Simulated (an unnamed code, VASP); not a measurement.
# Cross-check of Si2Ni between VASP and the unnamed code, part 2 of 2

Wanted: the spread between two codes on one cell, functional and k mesh.  The cell comes out of the VASP series on this material, whose earlier steps may have relaxed, scaled or displaced it; both programs get it as it stands.

VASP 6.6.1 and the unnamed code.

So far: Set-up; VASP: relaxation of cell and atoms, PBEsol, DFT+U.

## 3. The unnamed code: relaxation of cell and atoms, PBEsol, DFT+U

Level of this step: the unnamed code beside VASP: Kohn-Sham DFT, plane waves, PBEsol, DFT+U (unnamed code).

The unnamed code runs on its default PAW (the set named soft_2) files.

The same cell, functional, mesh and smearing now go to the unnamed code, which takes its cutoff from its data sets.

Contents of input.yaml:

```yaml
crystal:
  lattice:
    - [0.0, 2.6595518316, 2.6595518316]
    - [2.6595518316, 0.0, 2.6595518316]
    - [5.3104881356, 5.3104881356, 0.0086155277]
  atoms:
    - { symbol: Ni, position: [0.0, 0.0, 0.0], spin: 1.0 }
    - { symbol: Ni, position: [0.0, 0.0, 0.5], spin: -1.0 }
    - { symbol: Si, position: [0.7496890178, 0.7496890178, 0.3754664734] }
    - { symbol: Si, position: [0.7496890178, 0.7496890178, 0.8754664734] }
    - { symbol: Si, position: [0.2503109822, 0.2503109822, 0.1245335266] }
    - { symbol: Si, position: [0.2503109822, 0.2503109822, 0.6245335266] }
hamiltonian:
  xc: pbesol
  pseudopotentials: { kind: paw }
  hubbard: { sites: [{ species: Ni, l: d, u_eff: 6.2 }] }
magnetization:
  spin_polarized: true
kpoints:
  mp_grid: { grid: [10, 10, 10] }
scf:
  occupations: { method: gaussian, width: 0.05 }
relax:
  f_tol: 0.01
  max_steps: 60
  cell: { stress_tol: 0.05 }
output:
  forces: true
  stress: true
```

Run with:

```sh
$ dft run input.yaml --threads 4 --pin off --max-ram 9216MiB --backend cpu --events-out ev --progress --plain --runs-dir out
```

Numbers of over 12 decimals in the logs are rounded to 6 here.

The program printed:

```text
Ni: projections on atomic orbitals take those of the free atom [Ne] 3s2 3p6 3d8 4s2, of charge +0.00 (hamiltonian.pseudopotentials.projection_atoms); the dataset's partial waves leave at most 1.6e-6 of an orbital's norm unspanned inside its sphere
Si: projections on atomic orbitals take those of the free atom [Ne] 3s2 3p2, of charge +0.00 (hamiltonian.pseudopotentials.projection_atoms); the dataset's partial waves leave at most 6.1e-8 of an orbital's norm unspanned inside its sphere
Engine: dft, aarch64-unknown-linux-gnu
Pseudopotentials: kind: paw
Pseudopotential: Ni, paw, valence charge 18, recommended cutoff 420 eV (normal), Ni.paw
Pseudopotential: Si, paw, valence charge 4, recommended cutoff 420 eV (normal), Si.paw
Functional definition: PBEsol
  exchange = pbesol_x
  correlation = pbesol_c
Crystal: 6 atoms, lattice volume = 75.064 Å³
Basis set: ecut = 420 eV, 1479 PW (Γ), exchange–correlation on 54×54×108 points (8 copies of the dense FFT grid, shifted against one another)
Bands: 33, of which v1, the nominal top of the filled ones, is band 26 counted from 1 (25 counted from 0)
Symmetry: 12 space group operations
Space group: R-3m (ITA 166), of the structure as read, at distance tolerance 4.2e-5 Å
Magnetic group: BNS 166.102 (UNI 1332), of the structure as read, at distance tolerance 4.2e-5 Å
k-points: 116 of 1000
Non-local potential: Ni, projectors of the file, l = 0: 3, l = 1: 2, l = 2: 3, l = 3: 1
Non-local potential: Si, projectors of the file, l = 0: 2, l = 1: 2, l = 2: 2
PAW form: soft (Blöchl's): semilocal exchange-correlation on the pseudo side does not see the compensation charge
PAW frozen core: Ni, regenerated for the run's functional, and the local potential with it (the file was generated under x = pbe(κ = 0.804, μ = 0.219515), c = pbe(β = 0.066725))
PAW frozen core: Si, regenerated for the run's functional, and the local potential with it (the file was generated under x = pbe(κ = 0.804, μ = 0.219515), c = pbe(β = 0.066725))
PAW one-centre angular grid: Ni, 590 points (default); XC on 64 Gauss nodes
PAW one-centre angular grid: Si, 110 points (default); XC on 64 Gauss nodes
Initial density: superposition of atomic densities (chi_scale 0.1, normalization cell)
Starting moments: Σ|m| = 2 μB on 2 of 6 sites
Starting magnetic order: antiferromagnet; a translation exchanges its spin sublattices: spin-degenerate at every k-point
Initial wavefunctions: pseudopotential atomic-orbital guess
Functional: x = pbesol(κ = 0.804, μ = 0.123457), c = pbesol(β = 0.046)
SCF iter   1: F=—  HF=-14094.284452 eV  |F-HF|=—  |Δ(HF+E_count)|=         —  Δρ=8.67e-2 (↑8.67e-2 ↓8.67e-2)  dr2=1.43e1  dr2_m=2.14e0  M=0.000 μB ∫|m|=0.616 μB  β_m=0.30  ethr=3.10e-3  ⟨swp⟩=6.4  Hψ=16807  notcnv=0  defer=9
preconditioner: auto → Kerker (q_TF=auto, 2.566 Å⁻¹)  [metal: Δε(μ)=0.016 eV  Ē_g=9.561 eV  σ=0.050 eV  W_gap=0.18  n_scr=22 (ndim 8)  ℏωp=25.7 eV  f_vac=0.000  D(μ)=1.81/eV (n_scr^D=16)]
spin=Collinear: Kerker preconditioning applied to the charge; magnetization (m = ρ↑ − ρ↓) channel mixes plain (no charge-response kernel on spin).
SCF iter   2: F=—  HF=-14093.296113 eV  |F-HF|=—  |Δ(HF+E_count)|=   9.88e-1  Δρ=4.43e-2 (↑4.43e-2 ↓4.43e-2)  dr2=2.46e0  dr2_m=9.36e-1  M=0.000 μB ∫|m|=0.691 μB  β_m=0.30  ethr=3.10e-3  ⟨swp⟩=3.0  Hψ=8527  notcnv=0  defer=231
SCF iter   3: F=—  HF=-14093.075349 eV  |F-HF|=—  |Δ(HF+E_count)|=   2.21e-1  Δρ=3.63e-2 (↑3.63e-2 ↓3.63e-2)  dr2=1.97e0  dr2_m=6.58e-1  M=0.000 μB ∫|m|=0.549 μB  β_m=0.30  ethr=3.10e-3  ⟨swp⟩=2.1  Hψ=5365  notcnv=0  defer=227
SCF iter   4: F=—  HF=-14092.626456 eV  |F-HF|=—  |Δ(HF+E_count)|=   4.49e-1  Δρ=3.02e-2 (↑3.02e-2 ↓3.02e-2)  dr2=1.02e0  dr2_m=3.00e-1  M=0.000 μB ∫|m|=0.571 μB  β_m=0.30  ethr=3.10e-3  ⟨swp⟩=2.9  Hψ=6635  notcnv=0  defer=227
SCF iter   5: F=—  HF=-14092.638546 eV  |F-HF|=—  |Δ(HF+E_count)|=   1.21e-2  Δρ=1.94e-2 (↑1.94e-2 ↓1.94e-2)  dr2=3.12e-2  dr2_m=2.53e-1  M=0.000 μB ∫|m|=0.445 μB  β_m=0.30  ethr=1.96e-3  ⟨swp⟩=2.1  Hψ=5450  notcnv=0  defer=220
SCF iter   6: F=—  HF=-14092.723029 eV  |F-HF|=—  |Δ(HF+E_count)|=   8.45e-2  Δρ=1.82e-2 (↑1.82e-2 ↓1.82e-2)  dr2=2.34e-1  dr2_m=1.61e-1  M=0.000 μB ∫|m|=0.394 μB  β_m=0.30  ethr=6.00e-5  ⟨swp⟩=2.5  Hψ=7381  notcnv=0  defer=218
SCF iter   7: F=—  HF=-14092.706487 eV  |F-HF|=—  |Δ(HF+E_count)|=   1.65e-2  Δρ=1.40e-2 (↑1.40e-2 ↓1.40e-2)  dr2=2.17e-2  dr2_m=1.26e-1  M=0.000 μB ∫|m|=0.315 μB  β_m=0.30  ethr=6.00e-5  ⟨swp⟩=2.2  Hψ=7014  notcnv=0  defer=216
SCF iter   8: F=—  HF=-14092.735900 eV  |F-HF|=—  |Δ(HF+E_count)|=   2.94e-2  Δρ=1.16e-2 (↑1.16e-2 ↓1.16e-2)  dr2=1.42e-2  dr2_m=8.77e-2  M=0.000 μB ∫|m|=0.263 μB  β_m=0.30  ethr=4.17e-5  ⟨swp⟩=2.0  Hψ=4993  notcnv=0  defer=217
SCF iter   9: F=—  HF=-14092.753664 eV  |F-HF|=—  |Δ(HF+E_count)|=   1.78e-2  Δρ=9.57e-3 (↑9.57e-3 ↓9.57e-3)  dr2=6.92e-3  dr2_m=6.07e-2  M=0.000 μB ∫|m|=0.221 μB  β_m=0.30  ethr=2.72e-5  ⟨swp⟩=2.6  Hψ=5219  notcnv=0  defer=217
SCF iter  10: F=—  HF=-14092.762381 eV  |F-HF|=—  |Δ(HF+E_count)|=   8.72e-3  Δρ=7.93e-3 (↑7.93e-3 ↓7.93e-3)  dr2=4.11e-3  dr2_m=4.20e-2  M=0.000 μB ∫|m|=0.185 μB  β_m=0.30  ethr=1.33e-5  ⟨swp⟩=1.2  Hψ=3745  notcnv=0  defer=217
Mixer restart at iter 10: flushing history
[...]
SCF iter  14: F=—  HF=-14092.843776 eV  |F-HF|=—  |Δ(HF+E_count)|=   3.42e-4  Δρ=8.74e-4 (↑8.74e-4 ↓8.74e-4)  dr2=1.54e-3  dr2_m=1.01e-5  M=0.000 μB ∫|m|=0.005 μB  β_m=0.87  ethr=1.30e-6  ⟨swp⟩=1.0  Hψ=3958  notcnv=0  defer=219
SCF iter  15: F=—  HF=-14092.843611 eV  |F-HF|=—  |Δ(HF+E_count)|=   1.66e-4  Δρ=2.42e-5 (↑2.42e-5 ↓2.42e-5)  dr2=1.94e-7  dr2_m=2.56e-7  M=0.000 μB ∫|m|=0.001 μB  β_m=0.85  ethr=1.30e-6  ⟨swp⟩=2.0  Hψ=5105  notcnv=0  defer=219
SCF iter  16: F=—  HF=-14092.843613 eV  |F-HF|=—  |Δ(HF+E_count)|=   2.48e-6  Δρ=3.29e-5 (↑3.29e-5 ↓3.29e-5)  dr2=2.04e-6  dr2_m=4.83e-8  M=0.000 μB ∫|m|=0.000 μB  β_m=0.93  ethr=1.92e-10  ⟨swp⟩=4.0  Hψ=11155  notcnv=0
iter 17 did not close the SCF: its close was put off for a magnetic moment that had not settled (scf_convergence_deferred on its scf_iter line)
SCF iter  17: F=-14092.843613 eV  HF=-14092.843613 eV  |F-HF|=2.40e-10  |Δ(HF+E_count)|=   4.56e-8  Δρ=2.07e-6 (↑2.07e-6 ↓2.07e-6)  dr2=3.13e-9  dr2_m=2.38e-9  M=0.000 μB ∫|m|=0.000 μB  β_m=0.96  ethr=1.92e-10  ⟨swp⟩=1.1  Hψ=11197  notcnv=0
SCF iter  18: F=-14092.843613 eV  HF=-14092.843613 eV  |F-HF|=1.09e-10  |Δ(HF+E_count)|=   2.93e-9  Δρ=3.31e-7 (↑3.31e-7 ↓3.31e-7)  dr2=4.86e-10  dr2_m=1.53e-11  M=0.000 μB ∫|m|=0.000 μB  ethr=6.03e-12  ⟨swp⟩=1.6  Hψ=10779  notcnv=0
SCF 1 converged in 18 iterations: F = -14092.843613 eV  dr2 = 4.86e-10
Symmetry: 1 space group operations
k-points: 504 of 1000 (time reversal used)
SCF iter   1: F=—  HF=-14094.530328 eV  |F-HF|=—  |Δ(HF+E_count)|=         —  Δρ=8.82e-2 (↑8.82e-2 ↓8.82e-2)  dr2=1.57e1  dr2_m=2.17e0  M=-0.000 μB ∫|m|=0.603 μB  β_m=0.30  ethr=3.10e-3  ⟨swp⟩=6.3  Hψ=145325  notcnv=0  defer=26
preconditioner: auto → Kerker (q_TF=auto, 2.549 Å⁻¹)  [metal: Δε(μ)=0.003 eV  Ē_g=9.310 eV  σ=0.050 eV  W_gap=0.04  n_scr=28 (ndim 8)  ℏωp=25.2 eV  f_vac=0.000  D(μ)=1.67/eV (n_scr^D=8)]
spin=Collinear: Kerker preconditioning applied to the charge; magnetization (m = ρ↑ − ρ↓) channel mixes plain (no charge-response kernel on spin).
SCF iter   2: F=—  HF=-14093.386319 eV  |F-HF|=—  |Δ(HF+E_count)|=    1.14e0  Δρ=4.31e-2 (↑4.31e-2 ↓4.31e-2)  dr2=2.41e0  dr2_m=9.12e-1  M=-0.000 μB ∫|m|=0.713 μB  β_m=0.36  ethr=3.10e-3  ⟨swp⟩=3.0  Hψ=75311  notcnv=0  defer=1888
SCF iter   3: F=—  HF=-14093.242669 eV  |F-HF|=—  |Δ(HF+E_count)|=   1.44e-1  Δρ=3.62e-2 (↑3.62e-2 ↓3.62e-2)  dr2=2.61e0  dr2_m=5.59e-1  M=0.000 μB ∫|m|=0.495 μB  β_m=0.24  ethr=3.10e-3  ⟨swp⟩=2.2  Hψ=59857  notcnv=0  defer=1898
SCF iter   4: F=—  HF=-14092.934605 eV  |F-HF|=—  |Δ(HF+E_count)|=   3.08e-1  Δρ=2.05e-2 (↑2.05e-2 ↓2.05e-2)  dr2=4.29e-1  dr2_m=1.60e-1  M=0.000 μB ∫|m|=0.352 μB  β_m=0.73  ethr=3.10e-3  ⟨swp⟩=2.4  Hψ=49342  notcnv=0  defer=1898
SCF iter   5: F=—  HF=-14092.844254 eV  |F-HF|=—  |Δ(HF+E_count)|=   9.04e-2  Δρ=3.60e-3 (↑3.59e-3 ↓3.60e-3)  dr2=3.21e-2  dr2_m=2.83e-4  M=0.000 μB ∫|m|=0.014 μB  β_m=0.73  ethr=8.24e-4  ⟨swp⟩=2.2  Hψ=63301  notcnv=0  defer=1842
SCF iter   6: F=—  HF=-14092.843077 eV  |F-HF|=—  |Δ(HF+E_count)|=   1.18e-3  Δρ=1.92e-3 (↑1.92e-3 ↓1.89e-3)  dr2=8.33e-3  dr2_m=1.07e-4  M=0.000 μB ∫|m|=0.008 μB  β_m=0.86  ethr=6.18e-5  ⟨swp⟩=2.0  Hψ=49028  notcnv=0  defer=1842
SCF converged after 7 iterations
Magnetization: 0.0000 μB (26.0000 up, 26.0000 down)
Absolute magnetization: 0.0000 μB (∫|ρ↑−ρ↓|, with the PAW one-centre terms)
Spin contamination: 0.0000 ħ² per cell (⟨S²⟩ above its minimum at these occupations)
Per-site moments (μB) at R_I (Å): [(-1.4998964453144268e-10, 0.961413), (1.4998964453144244e-10, 0.961413), (1.0977273011642075e-10, 0.961413), (-1.0977273011642077e-10, 0.961413), (-1.0977263493332666e-10, 0.961413), (1.097726349333267e-10, 0.961413)]
Free energy (F): -14092.843613 eV
Harris-Foulkes:  -14092.843613 eV  (|F-HF|=3.27e-11)
Internal energy: -14092.841588 eV  (E = F + TS)
E sigma→0 (E₀):  -14092.842601 eV
Entropy (-TS):   -0.002025 eV (-0.338 meV/atom)
Fermi energy:    13.152721 eV
--- Per-component energies (eV) ---
  E_band       = -681.683642
  E_kinetic    = 748.758189
  E_local      = -9851.190412  (includes V_loc(G=0)·N_el)
  E_nonlocal   = 1379.894797
  E_hartree    = 4286.209064
  E_xc         = -395.945730
  E_vxc        = -417.125960  (∫ρ·V_xc dr)
  E_hubbard    = 5.398386  (on-site DFT+U / exact-exchange correction)
  E_vhub       = -45.128029  (the Hubbard potential's part of the band-sum identity)
  E_paw        = -5192.186928  (= ΣΔE_a)
  E_vpaw       = -1069.310910  (= ΣTr[D̂ρ^β])
  E_aug_tail   = 0.000999  (compensation charges beyond the density's cutoff)
  E_ewald      = -5074.300772
  E_core_change = 0.520820  (= ΣΔE_core)
  E_smearing   = -0.002025  (= −TS)
  E_closure    = -0.000000  (closes the sum)
  Σ components = -14092.843613   (vs F -14092.843613, Δ=0.00e0)
--- Forces (eV/Å), atoms counted from 1 ---
  atom   1  Ni     0.00000000    -0.00000000    -0.00000000
  atom   2  Ni     0.00000000     0.00000000    -0.00000000
  atom   3  Si    -0.00004518    -0.00004518     0.00004518
  atom   4  Si    -0.00004518    -0.00004518     0.00004518
  atom   5  Si     0.00004518     0.00004518    -0.00004518
  atom   6  Si     0.00004518     0.00004518    -0.00004518
  max |Σ_I F_I| component: 3.70e-17 eV/Å
--- Stress (GPa, compression-positive) ---
        0.013120      -0.000914       0.000914
       -0.000914       0.013120       0.000914
        0.000914       0.000914       0.013120
  P = ⅓ Tr σ = 0.0131 GPa (0.131 kbar)
--- Relaxed structure (4 steps of the walk, 4 accepted, 1 SCFs on fresh bases) ---
  F+E_penalty+E_count = -14092.84361328 eV   max|allowed force component| = 4.518e-5 eV/Å   (the final SCF, on the basis selected at the relaxed cell)
  cell:  # Å, volume = 78.1292 Å³
    - [-1.2699958923043098e-11, 2.695542, 2.695542]
    - [2.695542, -1.2699956592008427e-11, 2.695542]
    - [5.381291, 5.381291, 0.00979198]
  atoms:
    - { symbol: Ni, position: [0, 0, 0] }
    - { symbol: Ni, position: [0, 0, 0.5] }
    - { symbol: Si, position: [0.749715, 0.749715, 0.375427] }
    - { symbol: Si, position: [0.749715, 0.749715, 0.875427] }
    - { symbol: Si, position: [0.250285, 0.250285, 0.124573] }
    - { symbol: Si, position: [0.250285, 0.250285, 0.624573] }
```

Elapsed: 1.7 min, on 4 threads of Arm Neoverse V1, shared host; peak memory 2.3 GiB; 6.6 min of CPU time.

## 4. Side by side

Known differences besides the PAW data sets themselves: U acts on the PAW sphere in VASP and on atomic orbitals in the unnamed code, so only states and trends compare; both relaxations stop at a tolerance, which leaves soft axes loose, and VASP keeps its plane-wave basis; the data sets hold 52 valence electrons in the unnamed code (default PAW (the set named soft_2) files) and 36 in VASP; the cutoff is 420 eV in the unnamed code and 450 eV in VASP; the unnamed code makes its cores anew for this functional, VASP keeps those of its PBE data sets; the unnamed code adds a Pulay correction to the stress that steers its cell, VASP none. Total energies have different zeros and are not compared.

Compared:

```csv
quantity,unnamed code,VASP,difference
volume (Å³),78.13,75.02,+4.15 %
"edge a after relaxation, in the typed setting (Å)",3.812,3.760,+1.37 %
"edge c after relaxation, in the typed setting (Å)",7.610,7.508,+1.36 %
```

The walks stopped with 0.01 GPa left in the unnamed code and 0.01 GPa in VASP; each walk ends within a tolerance, so the volume difference is uncertain by about these residues over the bulk modulus, most in soft cells.

## 5. Outcome

| Property | Result |
| --- | --- |
| difference in volume (relaxation of cell and atoms, PBEsol, DFT+U) | 4.2 % |

The difference in volume is 4.2 % (relaxation of cell and atoms, PBEsol, DFT+U), beyond the 1.2 % picked in this series as the mark of a large difference, as far as the stopping tolerances let one tell. How closely two codes agree says nothing of how well the functional describes the real material.

[Lines on the potential files, build, host, timing and source positions are cut from VASP's logs without a mark.]

[Logs are printed without paths, hosts, clocks, repeated set-up lines and the standing remarks that a program may print on its own settings, such as how far it seeks lower states.]

[Hosts, paths, dates, database ids (printed as entryN), source tags and the programs' standing remarks are cut or masked in the printed files.]
